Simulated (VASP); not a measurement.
# Ca3Hg (P-4m2) in VASP: single point with PBEsol

Aim: the single point of Ca3Hg with PBEsol.

Everything below comes from runs of VASP 6.6.1. Logs are shortened: lines on timing, memory, paths and dates and some standing lists are left out, and cuts for length are marked.

### 1 The cell of the first run

It takes space group P-4m2 (No. 115, tetragonal). The conventional cell has a = 5.234 Å, b = 5.234 Å, c = 4.928 Å, α = 90.00°, β = 90.00°, γ = 90.00°. Ca (site symmetry -4m2) has 8 Ca at 3.37 to 3.84 Å and 4 Hg at 3.70 Å within 4.4 Å. Within 4.4 Å of Ca (site symmetry 2mm) lie 8 Ca at 3.37 to 3.84 Å and 4 Hg at 3.37 to 3.84 Å. Within 4.4 Å of Hg (site symmetry -4m2) lie 12 Ca at 3.37 to 3.84 Å.

### 2 Single point, PBEsol (strained and its atoms moved)

File INCAR:

```
PREC     = Accurate       # precision mode
ENCUT    = 520            # plane-wave cutoff, eV
EDIFF    = 1E-6           # SCF threshold, eV
ISMEAR   = 0              # smearing method
SIGMA    = 0.1            # smearing width, eV
LREAL    = False          # projectors in reciprocal space
LASPH    = True           # aspherical terms in the spheres
NELM     = 80             # most SCF steps
ALGO     = Fast           # electronic algorithm
ISIF     = 2              # what is computed and relaxed
LWAVE    = False          # write WAVECAR
LCHARG   = False          # write CHGCAR
GGA      = PS             # functional
NBANDS   = 29             # bands
```

File KPOINTS:

```
Automatic mesh
0
Gamma
  8 8 8
```

File POSCAR:

```
Ca3Hg
1.0
    4.9282577636      0.0000000000      0.0000000000
    0.0000000000      5.2342688636      0.0000000000
    0.0000000000      0.0000000000      5.2342688636
Ca Hg
3 1
Direct
    0.5000000000      0.0000000000      0.0000000000
   -0.0693216796      0.0000000000      0.5000000000
    0.0693216796      0.5000000000      0.0000000000
    0.5000000000      0.5000000000      0.5000000000
```

Potentials or basis: VASP PAW PBE potentials, release 64 (Ca_sv, Hg).

Command:

```
cat potpaw_PBE.64/Ca_sv/POTCAR potpaw_PBE.64/Hg/POTCAR > POTCAR
mpirun -np 1 vasp_std > vasp.out
```

OUTCAR:

```text
PREC = Accurate
   ENCUT = 520
   EDIFF = 1E-6
   ISMEAR = 0
   LREAL = False
   LASPH = True
   NELM = 80
   ISIF = 2
   GGA = PS

 ion  position               nearest neighbor table
   1  0.500  0.000  0.000-
   2  0.931  0.000  0.500-   4 3.37   4 3.37
   3  0.069  0.500  0.000-   4 3.37   4 3.37
   4  0.500  0.500  0.500-   2 3.37   3 3.37   3 3.37   2 3.37

  LATTYP: Found a simple tetragonal cell.
 ALAT       =     5.2342688636
 C/A-ratio  =     0.9415369925

  Lattice vectors:

 A1 = (   0.0000000000,   5.2342688636,   0.0000000000)
 A2 = (   0.0000000000,   0.0000000000,   5.2342688636)
 A3 = (   4.9282577636,   0.0000000000,   0.0000000000)

Analysis of symmetry for initial positions (statically):
=====================================================================
 Subroutine PRICEL returns:
 Original cell was already a primitive cell.

 Routine SETGRP: Setting up the symmetry group for a
 simple tetragonal supercell.

 Subroutine GETGRP returns: Found  8 space group operations
 (whereof  8 operations were pure point group operations)
 out of a pool of 16 trial point group operations.

The static configuration has the point symmetry D_2d.

Analysis of symmetry for dynamics (positions and initial velocities):
=====================================================================
 Subroutine PRICEL returns:
 Original cell was already a primitive cell.

 Routine SETGRP: Setting up the symmetry group for a
 simple tetragonal supercell.

 Subroutine GETGRP returns: Found  8 space group operations
 (whereof  8 operations were pure point group operations)
 out of a pool of 16 trial point group operations.

The dynamic configuration has the point symmetry D_2d.

 Subroutine INISYM returns: Found  8 space group operations
 (whereof  8 operations are pure point group operations),
 and found     1 'primitive' translations

----------------------------------------------------------------------------------------

                                     Primitive cell

  volume of cell :     135.0223

  direct lattice vectors                    reciprocal lattice vectors
     4.928257764  0.000000000  0.000000000     0.202911464  0.000000000  0.000000000
     0.000000000  5.234268864  0.000000000     0.000000000  0.191048650  0.000000000
     0.000000000  0.000000000  5.234268864     0.000000000  0.000000000  0.191048650

[... 80 lines left out ...]
   ICHARG =      2    charge: 1-file 2-atom 10-const
   ISPIN  =      1    spin polarized calculation?
   LNONCOLLINEAR =      F non collinear calculations
   LSORBIT =      F    spin-orbit coupling
   LASPH  =      T    aspherical Exc in radial PAW
   ENCUT  =  520.0 eV  38.22 Ry    6.18 a.u.   9.16  9.73  9.73*2*pi/ulx,y,z
   NELM   =     80;   NELMIN=  2; NELMDL= -5     # of ELM steps
   EDIFF  = 0.1E-05   stopping-criterion for ELM
   LREAL  =      F    real-space projection
   EDIFFG = 0.1E-04   stopping-criterion for IOM
   NSW    =      0    number of steps for IOM
   IBRION =     -1    ionic relax: 0-MD 1-quasi-New 2-CG
   NFREE  =      0    steps in history (QN), initial steepest desc. (CG)
   ISIF   =      2    stress and relaxation
   ISYM   =      2    0-nonsym 1-usesym 2-fastsym
   POTIM  = 0.5000    time-step for ionic-motion
   TEBEG  =    0.0;   TEEND  =   0.0 temperature during run
   PSTRESS=    0.0 pullay stress
   NELECT =      42.0000    total number of electrons
   NUPDOWN=      -1.0000    fix difference up-down
   EMIN   =  10.00;   EMAX   =-10.00  energy-range for DOS
   EFERMI =   0.00;   METHOD = LEGACY
   ISMEAR =     0;   SIGMA  =   0.10  broadening in eV -4-tet -1-fermi 0-gaus
   EFERMI_NEDOS =   21; number of points for ismear=-14 and -15
   IALGO  =     68    algorithm
   IMIX   =      4    mixing-type and parameters
     AMIX     =   0.40;   BMIX     =  1.00
     AMIX_MAG =   1.60;   BMIX_MAG =  1.00
  volume/ion in A,a.u.               =      33.76       227.79
  Fermi-wavevector in a.u.,A,eV,Ry     =   1.109233  2.096146 16.740578  1.230398
  Thomas-Fermi vector in A             =   2.245770
   LORBIT       =      0    0 simple, 1 ext, 2 COOP (PROOUT), +10 PAW based schemes
   GGA     = PS    functional components
   LHFCALC =     F    Hartree Fock is set to
   AEXX    =    0.0000 exact exchange contribution
   IVDW    =     0    specifies the selected vdW correction
   LEPSILON=     F    determine dielectric tensor
   LRPA    =     F    only Hartree local field effects (RPA)
 non-spin polarized calculation
 RMM-DIIS sequential band-by-band and
 Gauss-broadening in eV      SIGMA  =   0.10
  energy-cutoff  :      520.00
  volume of cell :      135.02
 maximum number of plane-waves:      3667
 NGX is ok and might be reduce to    40
   NGX = 19   NGY = 19   NGZ = 19

 number of electron      42.0000001 magnetization

 Free energy of the ion-electron system (eV)
  ---------------------------------------------------
  ext. energy  EPLUGINS =         0.00000000
  ---------------------------------------------------
  free energy    TOTEN  =        -7.61365700 eV

  energy without entropy =       -7.58314542  energy(sigma->0) =       -7.59840121

 E-fermi :   2.3665     XC(G=0):  -8.7140

 val. band max:        2.3631847181   @ k =   0.3750   0.2500   0.1250
 cond. band min:       2.3666467491   @ k =   0.1250   0.1250   0.1250
 fundamental gap:      0.0034620311
 Fermi energy:         2.3664904873

 k-point     1 :       0.0000    0.0000    0.0000
  band No.  band energies     occupation
      1     -39.2757      2.00000
      2     -39.2313      2.00000
      3     -39.2237      2.00000
      4     -20.4621      2.00000
      5     -20.4621      2.00000
      6     -20.4291      2.00000
[... 757 lines left out ...]
     28       4.9594      0.00000
     29       5.1532      0.00000

 [... further k-points ...]
[... 5 lines left out ...]
  --------------------------------------------------------------------------------------
  -------------------------------------------------------------------------------------
  Total       -1.2595410     -1.2772045     -1.2772045      0.0000000      0.0000000      0.0000000
  in kB      -14.9457405    -15.1553356    -15.1553356      0.0000000      0.0000000      0.0000000
  external PRESSURE =     -15.0854706 kB  Pullay stress =       0.0000000 kB

 VOLUME and BASIS-vectors are now :
 -----------------------------------------------------------------------------
  energy-cutoff  :      520.00
  volume of cell :      135.02
      direct lattice vectors                 reciprocal lattice vectors
     4.928257764  0.000000000  0.000000000     0.202911464  0.000000000  0.000000000
     0.000000000  5.234268864  0.000000000     0.000000000  0.191048650  0.000000000
     0.000000000  0.000000000  5.234268864     0.000000000  0.000000000  0.191048650

 POSITION                                       TOTAL-FORCE (eV/Angst)
 -----------------------------------------------------------------------------------
      2.46413      0.00000      0.00000         0.000000     -0.000000      0.000000
      4.58662      0.00000      2.61713         0.523692     -0.000000     -0.000000
      0.34164      2.61713      0.00000        -0.523692     -0.000000      0.000000
      2.46413      2.61713      2.61713         0.000000      0.000000      0.000000
 -----------------------------------------------------------------------------------
    total drift:                                0.000000      0.000000      0.000000

  FREE ENERGIE OF THE ION-ELECTRON SYSTEM (eV)
  ---------------------------------------------------
  free  energy   TOTEN  =        -7.6136570035 eV

  energy  without entropy=       -7.5831454187  energy(sigma->0) =       -7.59840121
```

stdout:

```text
POSCAR found type information on POSCAR CaHg
 POSCAR found :  2 types and       4 ions
 scaLAPACK will be used
 -----------------------------------------------------------------------------
|                                                                             |
|                                                                             |
|     You enforced a specific xc type in the INCAR file but a different       |
|     I HOPE YOU KNOW WHAT YOU ARE DOING!                                     |
|                                                                             |
 -----------------------------------------------------------------------------

 LDA part: xc-table for (Slater+PW92), standard interpolation
 POSCAR, INCAR and KPOINTS ok, starting setup
 FFT: planning ... GRIDC
 FFT: planning ... GRID_SOFT
 FFT: planning ... GRID
 WAVECAR not read
 entering main loop
WARNING in EDDRMM: call to ZHEGV failed, returncode =   8  4     15
WARNING in EDDRMM: call to ZHEGV failed, returncode =   8  4     27
WARNING in EDDRMM: call to ZHEGV failed, returncode =   6  3     23
WARNING in EDDRMM: call to ZHEGV failed, returncode =   8  4     25
WARNING in EDDRMM: call to ZHEGV failed, returncode =   6  3     10
WARNING in EDDRMM: call to ZHEGV failed, returncode =   6  3     14
```

Run time: 5.2 min. Hardware: 1 thread of Intel Xeon Platinum 8488C (Sapphire Rapids), shared host; peak memory 0.42 GiB.

What came out:

* Free energy: -7.6137 eV
* Pressure: -1.5 GPa
* Largest force: 0.524 eV/Å
* Band gap on the k mesh: zero (bands 21 and 22 overlap by 1.04 eV)

Forces in eV/Å, atoms in the order of the input:
```
Ca   0.000  0.000  0.000
Ca   0.524  0.000  0.000
Ca  -0.524  0.000  0.000
Hg   0.000  0.000  0.000
```

Levels at points of the mesh, in eV from the Fermi level:
```tsv
k point	band 19	band 20	band 21	band 22	band 23	band 24
(0.00, 0.00, 0.00)	-1.59	0.32	0.69	0.69	0.83	1.10
(0.50, 0.00, 0.00)	-2.76	-0.01	0.27	0.27	1.43	1.49
(0.00, 0.50, 0.00)	-2.96	-0.17	0.15	0.50	1.15	1.47
(0.50, 0.50, 0.00)	-1.71	-1.68	-0.94	0.20	0.98	1.38
(0.00, 0.50, 0.50)	-1.84	-1.84	-1.11	0.85	1.45	1.66
(0.50, 0.50, 0.50)	-0.48	-0.48	-0.42	-0.20	-0.20	-0.20
```

Caveat: the cell differs from its parent crystal (strained and its atoms moved); the PAW data sets were made with another functional, which shifts forces and pressure a little; spin-orbit coupling is left out, which moves the levels of the heavy elements.
